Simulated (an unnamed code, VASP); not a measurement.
## Ga64N63 (V_N) in two plane-wave programs

Wanted: the spread between two codes on one cell, functional and k mesh. The structure shown is the end of the unnamed-code relaxation below.

Calculated with the unnamed code; plane waves, with VASP 6.6.1 beside it; r2SCAN.

## 1. The starting structure

The cell holds 127 atoms: 64 Ga and 63 N. Its edges and angles: a = 15.136 Å, b = 15.136 Å, c = 12.166 Å, α = 125.7°, β = 125.7°, γ = 93.5°. It derives from GaN (GaN (P6_3mc)). Nearest the centre at fractional (0.552, 0.386, 0.500): Ga8 at 1.86 Å, Ga61 at 1.87 Å, Ga46 at 1.89 Å, Ga12 at 1.91 Å, N102 at 3.09 Å, N120 at 3.10 Å, N97 at 3.10 Å, N108 at 3.12 Å. The cell carries charge −1.

## 2. The unnamed code: relaxation, r2SCAN

The unnamed code runs on its PAW soft_1 files.

This run makes the geometry at which the two programs are then compared.

The input, input.yaml:

```yaml
crystal:
  lattice:
    - [-4.77490891, 2.75679494, 5.18383173]
    - [4.77490891, -2.75679494, 5.18383173]
    - [1.5916363, 2.75679494, -5.18383173]
  atoms:
    - { symbol: Ga, position: [0.41621978, 0.08288645, 0.0] }
    - { symbol: Ga, position: [0.41621978, 0.58288645, 0.5] }
    - { symbol: Ga, position: [0.91621978, 0.08288645, 0.5] }
    - { symbol: Ga, position: [0.91621978, 0.58288645, 0.0] }
    - { symbol: Ga, position: [0.33288645, 0.16621978, 0.5] }
    - { symbol: Ga, position: [0.33288645, 0.66621978, 0.0] }
    - { symbol: Ga, position: [0.83288645, 0.16621978, 0.0] }
    - { symbol: Ga, position: [0.83288645, 0.66621978, 0.5] }
    - { symbol: "N", position: [0.10461355, 0.27128022, 0.5] }
    - { symbol: "N", position: [0.10461355, 0.77128022, 0.0] }
    - { symbol: "N", position: [0.60461355, 0.27128022, 0.0] }
    - { symbol: "N", position: [0.60461355, 0.77128022, 0.5] }
    - { symbol: "N", position: [0.02128022, 0.35461355, 0.0] }
    - { symbol: "N", position: [0.02128022, 0.85461355, 0.5] }
    - { symbol: "N", position: [0.52128022, 0.35461355, 0.5] }
    - { symbol: "N", position: [0.52128022, 0.85461355, 0.0] }
  supercell: [2, 2, 2]
  defects: [{ vacancy: 89 }]
total_charge: -1
basis:
  ecutwfc: 500
  xc_grid: 2
hamiltonian:
  xc: r2scan
  pseudopotentials: { kind: paw, paw: { folder: soft_1 } }
kpoints:
  mp_grid: { grid: [1, 1, 1] }
magnetization:
  spin_polarized: true
  initial_magnetization: 2
  spin_locking: { lock_magnetization: hard }
scf:
  occupations: { method: fixed }
  max_iter: 80
output:
  forces: true
  charged_corrections: { epsilon: [5.83, 5.83, 6.02], static_epsilon: [10.1, 10.1, 11.19] }
relax:
  f_tol: 0.02
  max_steps: 80
  random_displacement: { amplitude: 0.05, seed: 7933 }
checkpoint:
  write: "../qm1_M2.relax.run"
  compress: false
  write_wavefunctions: true
  write_every: 100000
```

Started as:

```bash
dft run input.yaml --threads 32 --pin off --max-ram 56524MiB --backend cuda --events-out ev --progress --plain --runs-dir out --max-vram 78GiB
```

Log:

```text
Warning: This run holds its total moment fixed (magnetization.spin_locking.lock_magnetization: hard) and mixes its density by anderson or broyden (scf.mixing.algorithm, typed or taken by auto). Slabs  [...]
Engine: dft, aarch64-unknown-linux-gnu
[...]
Pseudopotential: Ga, paw, valence charge 13, recommended cutoff 500 eV (meta_gga), soft_1/Ga.paw
Pseudopotential: N, paw, valence charge 5, recommended cutoff 500 eV (meta_gga), soft_1/N.paw
Functional definition: r2SCAN
[...]
Crystal: 127 atoms, lattice volume = 1455.724 Å³
Basis set: ecut = 500 eV, 36923 PW (Γ), exchange–correlation on 240×240×180 points (8 copies of the dense FFT grid, shifted against one another)
Bands: 702, of which v1, the nominal top of the filled ones, is band 574 counted from 1 (573 counted from 0)
[...]
spin=Collinear: Resta preconditioning applied to the charge; magnetization (m = ρ↑ − ρ↓) channel mixes plain (no charge-response kernel on spin).
SCF iter   2: F=—  HF=-266886.665431 eV  |F-HF|=—  |Δ(HF+E_count)|=    2.47e1  Δρ=3.62e-2 (↑3.62e-2 ↓3.58e-2)  dr2=5.56e1  dr2_τ=2.24e-1  dr2_m=3.05e-3  M=2.000 μB ∫|m|=2.236 μB  β_m=1.20  ethr=3.10e- [...]
[...]
SCF iter  17: F=-266882.747820 eV  HF=-266882.747820 eV  |F-HF|=2.08e-7  |Δ(HF+E_count)|=   5.15e-7  Δρ=7.69e-6 (↑7.69e-6 ↓5.03e-6)  dr2=2.00e-6  dr2_τ=8.71e-9  dr2_m=1.04e-7  M=2.000 μB ∫|m|=2.287 μB [...]
SCF 1 converged in 17 iterations: F = -266882.747820 eV  dr2 = 2.00e-6
[...]
relax step   1: F+E_penalty+E_count = -266882.74782046 eV  Δ(F+E_penalty+E_count) = +0.000e0 eV  max|allowed force component| = 1.682e0 eV/Å  Δτ_max = 0.0000 Å  (17 SCF iters, dr2 threshold 1.00e-5 eV [...]
[...]
relax step   8: F+E_penalty+E_count = -266886.00097295 eV  Δ(F+E_penalty+E_count) = -3.148e-4 eV  max|allowed force component| = 7.074e-3 eV/Å  Δτ_max = 0.0055 Å  (8 SCF iters, accepted)
[...]
SCF converged after 2 iterations
[...]
```

The job ended after 21 s (1 × NVIDIA GB200 (shared by up to 2 runs) with 32 threads of Arm Neoverse V2, shared host; peak memory 3.5 GiB).

## 3. VASP: single point, r2SCAN

The same cell, functional and mesh now go to VASP, with its own data sets.

Lines of VASP's logs that name or quote its potential files are left out.

The input, INCAR:

```
SYSTEM = Ga64N63
PREC = Accurate
ENCUT = 580
EDIFF = 1E-06
NELM = 200
ISMEAR = 0
SIGMA = 0.01
LREAL = Auto
ALGO = Normal
METAGGA = R2SCAN
LASPH = .TRUE.
NELECT = 1148
NBANDS = 672
ISPIN = 2
MAGMOM = 0 0 0 0 0 0 0 0.02 0 0 0 0.04 0 0 0 0 0 0 0 0 0 0 0 0 0 0 0 0 0 0 0 0 0 0 0 0 0 0 0 0 0 0 0 0 0 0.03 0 0 0 0 0 0 0 0 0 0 0 0 0 0 0.03 0 0 0 0.01 0.01 0.03 0.03 0.01 0.01 0.07 0.01 0.01 0.01 0.01 0.01 0.01 0.01 0.01 0.01 0.01 0.01 0.01 0.01 0.01 0.01 0.01 0.01 0.01 0.01 0.01 0.01 0.01 0.01 0.01 0.01 0 0.01 0.01 0.01 0.01 0 0.01 0.01 0.01 0.01 0.04 0.02 0.02 0.01 0.05 0.01 0 0.04 0.01 0.01 0.01 0.01 0.01 0 0.01 0.01 0.01 0.01 0.01 0.04 0.01
LORBIT = 11
LWAVE = .FALSE.
LCHARG = .FALSE.
ISIF = 2
NUPDOWN = 2
GGA_COMPAT = .FALSE.
LMIXTAU = .TRUE.
NCORE = 4
```

The input, POSCAR:

```
Ga64N63
1.0
   -9.5498178186      5.5135898825     10.3676634600
    9.5498178186     -5.5135898825     10.3676634600
    3.1832725986      5.5135898808    -10.3676634600
Ga N
64 63
Direct
    0.2044200000      0.0386700000      0.9956300000
    0.2042100000      0.2898700000      0.2466600000
    0.4588500000      0.0444500000      0.2515600000
    0.4579400000      0.2917400000      0.0025800000
[... 1 atom line left out ...]
    0.1662000000      0.3322500000      0.9989500000
    0.4181600000      0.0850700000      0.0034200000
    0.4153600000      0.3297300000      0.2576000000
[... 3 atom lines left out ...]
    0.4490400000      0.2888700000      0.4841100000
    0.1662100000      0.0833000000      0.7504000000
[... 1 atom line left out ...]
    0.4161600000      0.0845600000      0.4994900000
    0.4159300000      0.3319600000      0.7479500000
[... 2 atom lines left out ...]
    0.4581700000      0.5398900000      0.2511800000
[... 7 atom lines left out ...]
    0.4583500000      0.5404200000      0.7479400000
[... 3 atom lines left out ...]
    0.4177200000      0.5824600000      0.5008900000
[... 2 atom lines left out ...]
    0.7086400000      0.2915500000      0.2497800000
[... 2 atom lines left out ...]
    0.6671700000      0.0856500000      0.2528500000
[... 4 atom lines left out ...]
    0.7068200000      0.2920900000      0.7492300000
[... 3 atom lines left out ...]
    0.6737800000      0.3477500000      0.5168500000
[... 2 atom lines left out ...]
    0.7068300000      0.5400900000      0.9972800000
[... 2 atom lines left out ...]
    0.9590700000      0.7916300000      0.0011000000
[... 1 atom line left out ...]
    0.6666200000      0.8307000000      0.9977500000
    0.9196100000      0.5843900000      0.0042500000
    0.9168700000      0.8332500000      0.2504700000
    0.7092800000      0.5420100000      0.5007300000
    0.7079900000      0.7917100000      0.7500800000
    0.9607800000      0.5431500000      0.7526800000
[... 1 atom line left out ...]
    0.6717100000      0.5758300000      0.7443400000
[... 5 atom lines left out ...]
    0.3011400000      0.1339600000      0.9991010000
    0.3005100000      0.3847100000      0.2492400000
[... 2 atom lines left out ...]
    0.2497500000      0.1705900000      0.2386900000
[... 8 atom lines left out ...]
    0.2602000000      0.4271100000      0.4996000000
[... 4 atom lines left out ...]
    0.0118300000      0.6779000000      0.0016700000
[... 2 atom lines left out ...]
    0.2607000000      0.9279200000      0.0002820000
[... 8 atom lines left out ...]
    0.5561500000      0.1445300000      0.2602500000
[... 3 atom lines left out ...]
    0.5109500000      0.1777200000      0.0006050000
    0.5099800000      0.4249000000      0.2546600000
[... 1 atom line left out ...]
    0.7602700000      0.4274600000      0.0001780000
[... 2 atom lines left out ...]
    0.8053800000      0.3870300000      0.7549000000
    0.5093400000      0.1807600000      0.4990900000
    0.5092700000      0.4247500000      0.7442800000
[... 1 atom line left out ...]
    0.7643700000      0.4296200000      0.5013200000
[... 2 atom lines left out ...]
    0.8046400000      0.6357300000      0.0029200000
[... 5 atom lines left out ...]
    0.5554700000      0.6308900000      0.7467900000
[... 3 atom lines left out ...]
    0.5105200000      0.6772800000      0.5003600000
[... 1 atom line left out ...]
    0.7627000000      0.6795300000      0.7510600000
    0.7587000000      0.9263600000      0.4975600000
```

The input, KPOINTS:

```
Automatic mesh
0
Gamma
1 1 1
0 0 0
```

The projector-augmented-wave data sets are Ga_d and N (PBE family, release 64).

Started as:

```bash
mpirun -np 16 vasp_gam
```

Log:

```text
[banner, memory and clock lines left out]
running   16 mpi-ranks, on    1 nodes
[...]
|                                                                             |
|               ----> ADVICE to this user running VASP <----                  |
|                                                                             |
|     You enforced a specific xc type in the INCAR file but a different       |
|     [... a line on the potential file left out ...]
|     I HOPE YOU KNOW WHAT YOU ARE DOING!                                     |
|                                                                             |

 LDA part: xc-table for (None), standard interpolation
 POSCAR, INCAR and KPOINTS ok, starting setup
[...]
entering main loop
       N       E                     dE             d eps       ncg     rms          rms(c)
DAV:   1     0.304134933529E+05    0.30413E+05   -0.44197E+05  2688   0.406E+03
DAV:   2     0.675184149286E+04   -0.23662E+05   -0.22644E+05  2688   0.114E+03
DAV:   3    -0.298163355282E+03   -0.70500E+04   -0.66517E+04  3160   0.392E+02
DAV:   4    -0.151230299531E+04   -0.12141E+04   -0.11649E+04  2824   0.159E+02
DAV:   5    -0.169086443931E+04   -0.17856E+03   -0.17614E+03  4472   0.578E+01BRMIX: very serious problems
 the old and the new charge density differ
 old charge density:  1147.00000 new 1148.00002
    0.572E+01
DAV:   6    -0.147781346057E+04    0.21305E+03   -0.40601E+02  4328   0.557E+01    0.183E+01
DAV:   7    -0.139022638118E+04    0.87587E+02   -0.10779E+02  3128   0.178E+01    0.131E+01
DAV:   8    -0.145130483176E+04   -0.61078E+02   -0.46690E+01  3088   0.372E+01    0.710E+00
DAV:   9    -0.140343534224E+04    0.47869E+02   -0.18206E+01  3096   0.120E+01    0.647E+00
[...]
DAV:  28    -0.137941299464E+04   -0.32428E-05   -0.54643E-07  1536   0.327E-03    0.209E-03
DAV:  29    -0.137941299646E+04   -0.18264E-05   -0.17407E-07  1536   0.154E-03    0.149E-03
DAV:  30    -0.137941299614E+04    0.31924E-06   -0.94322E-08  1536   0.260E-03
   1 F= -.13794130E+04 E0= -.13794130E+04  d E =-.687526E-29  mag=     2.0000
```

OUTCAR, selected parts (step 3):

```text
 magnetization (x)
# of ion       s       p       d       tot
------------------------------------------
    1        0.004  -0.002  -0.001   0.002
    2        0.004  -0.002  -0.001   0.001
    3        0.005  -0.000  -0.000   0.004
    4        0.004  -0.000  -0.000   0.003
    5        0.006   0.005   0.002   0.013
    6        0.003   0.002   0.001   0.006
[...]
125        0.006   0.001   0.000   0.007
  126        0.011   0.031   0.000   0.042
  127        0.006   0.001   0.000   0.007
--------------------------------------------------
tot          0.802   0.499   0.026   1.326
```

The run ends at a pressure of 2.72 GPa, with forces up to 0.069 eV/Å.

## 4. Side by side

Known differences besides the potentials themselves: VASP starts from the moments at which the unnamed code ended; VASP keeps PBE cores, the unnamed code makes them for the functional; fixed occupations in the unnamed code, narrow Gaussian smearing in VASP; the cutoff is 500 eV in the unnamed code and 580 eV in VASP (PREC = Accurate, projectors in real space); site moments are counted in spheres of each program's own size. Total energies have different zeros and are not compared.

Both answers:

| quantity | unnamed code | VASP | difference |
| --- | --- | --- | --- |
| total moment, fixed by the input (μB) | 2.00 | 2.00 | 0.00 |
| moment on Ga12 (μB) | 0.04 | 0.13 | -0.08 |
| moment on Ga46 (μB) | 0.03 | 0.10 | -0.07 |
| moment on Ga61 (μB) | 0.03 | 0.08 | -0.06 |
| moment on N71 (μB) | 0.07 | 0.07 | 0.00 |
| moment on Ga8 (μB) | 0.02 | 0.06 | -0.04 |

The largest component of a force difference here is 65 meV/Å. The cell carries a charge of -1 e against a uniform background, so its pressure also hangs on how the neutralising background is counted, and in a defect's cell a gap may be the spacing between its levels.

## 5. Outcome

| Quantity | Value |
| --- | --- |
| difference in moment on Ga12 (single point, r2SCAN) | -0.085 μB |
| r.m.s. force difference (single point, r2SCAN) | 7.1 meV/Å |

In words: The r.m.s. force difference is 7.1 meV/Å (single point, r2SCAN), within the 12 meV/Å picked in this series as the mark of a large difference. Such differences can come from data sets, numerical settings and the points named under the comparisons, not from the functional's error against experiment.

[Lines on the potential files, build, host, timing and source positions are cut from VASP's logs without a mark.]

[Logs are printed without paths, hosts, clocks, repeated set-up lines and the standing remarks that a program may print on its own settings, such as how far it seeks lower states.]

[Hosts, paths, dates, database ids (printed as entryN), source tags and the programs' standing remarks are cut or masked in the printed files.]

[VASP runs that did not converge can be left out without a line of their own.]
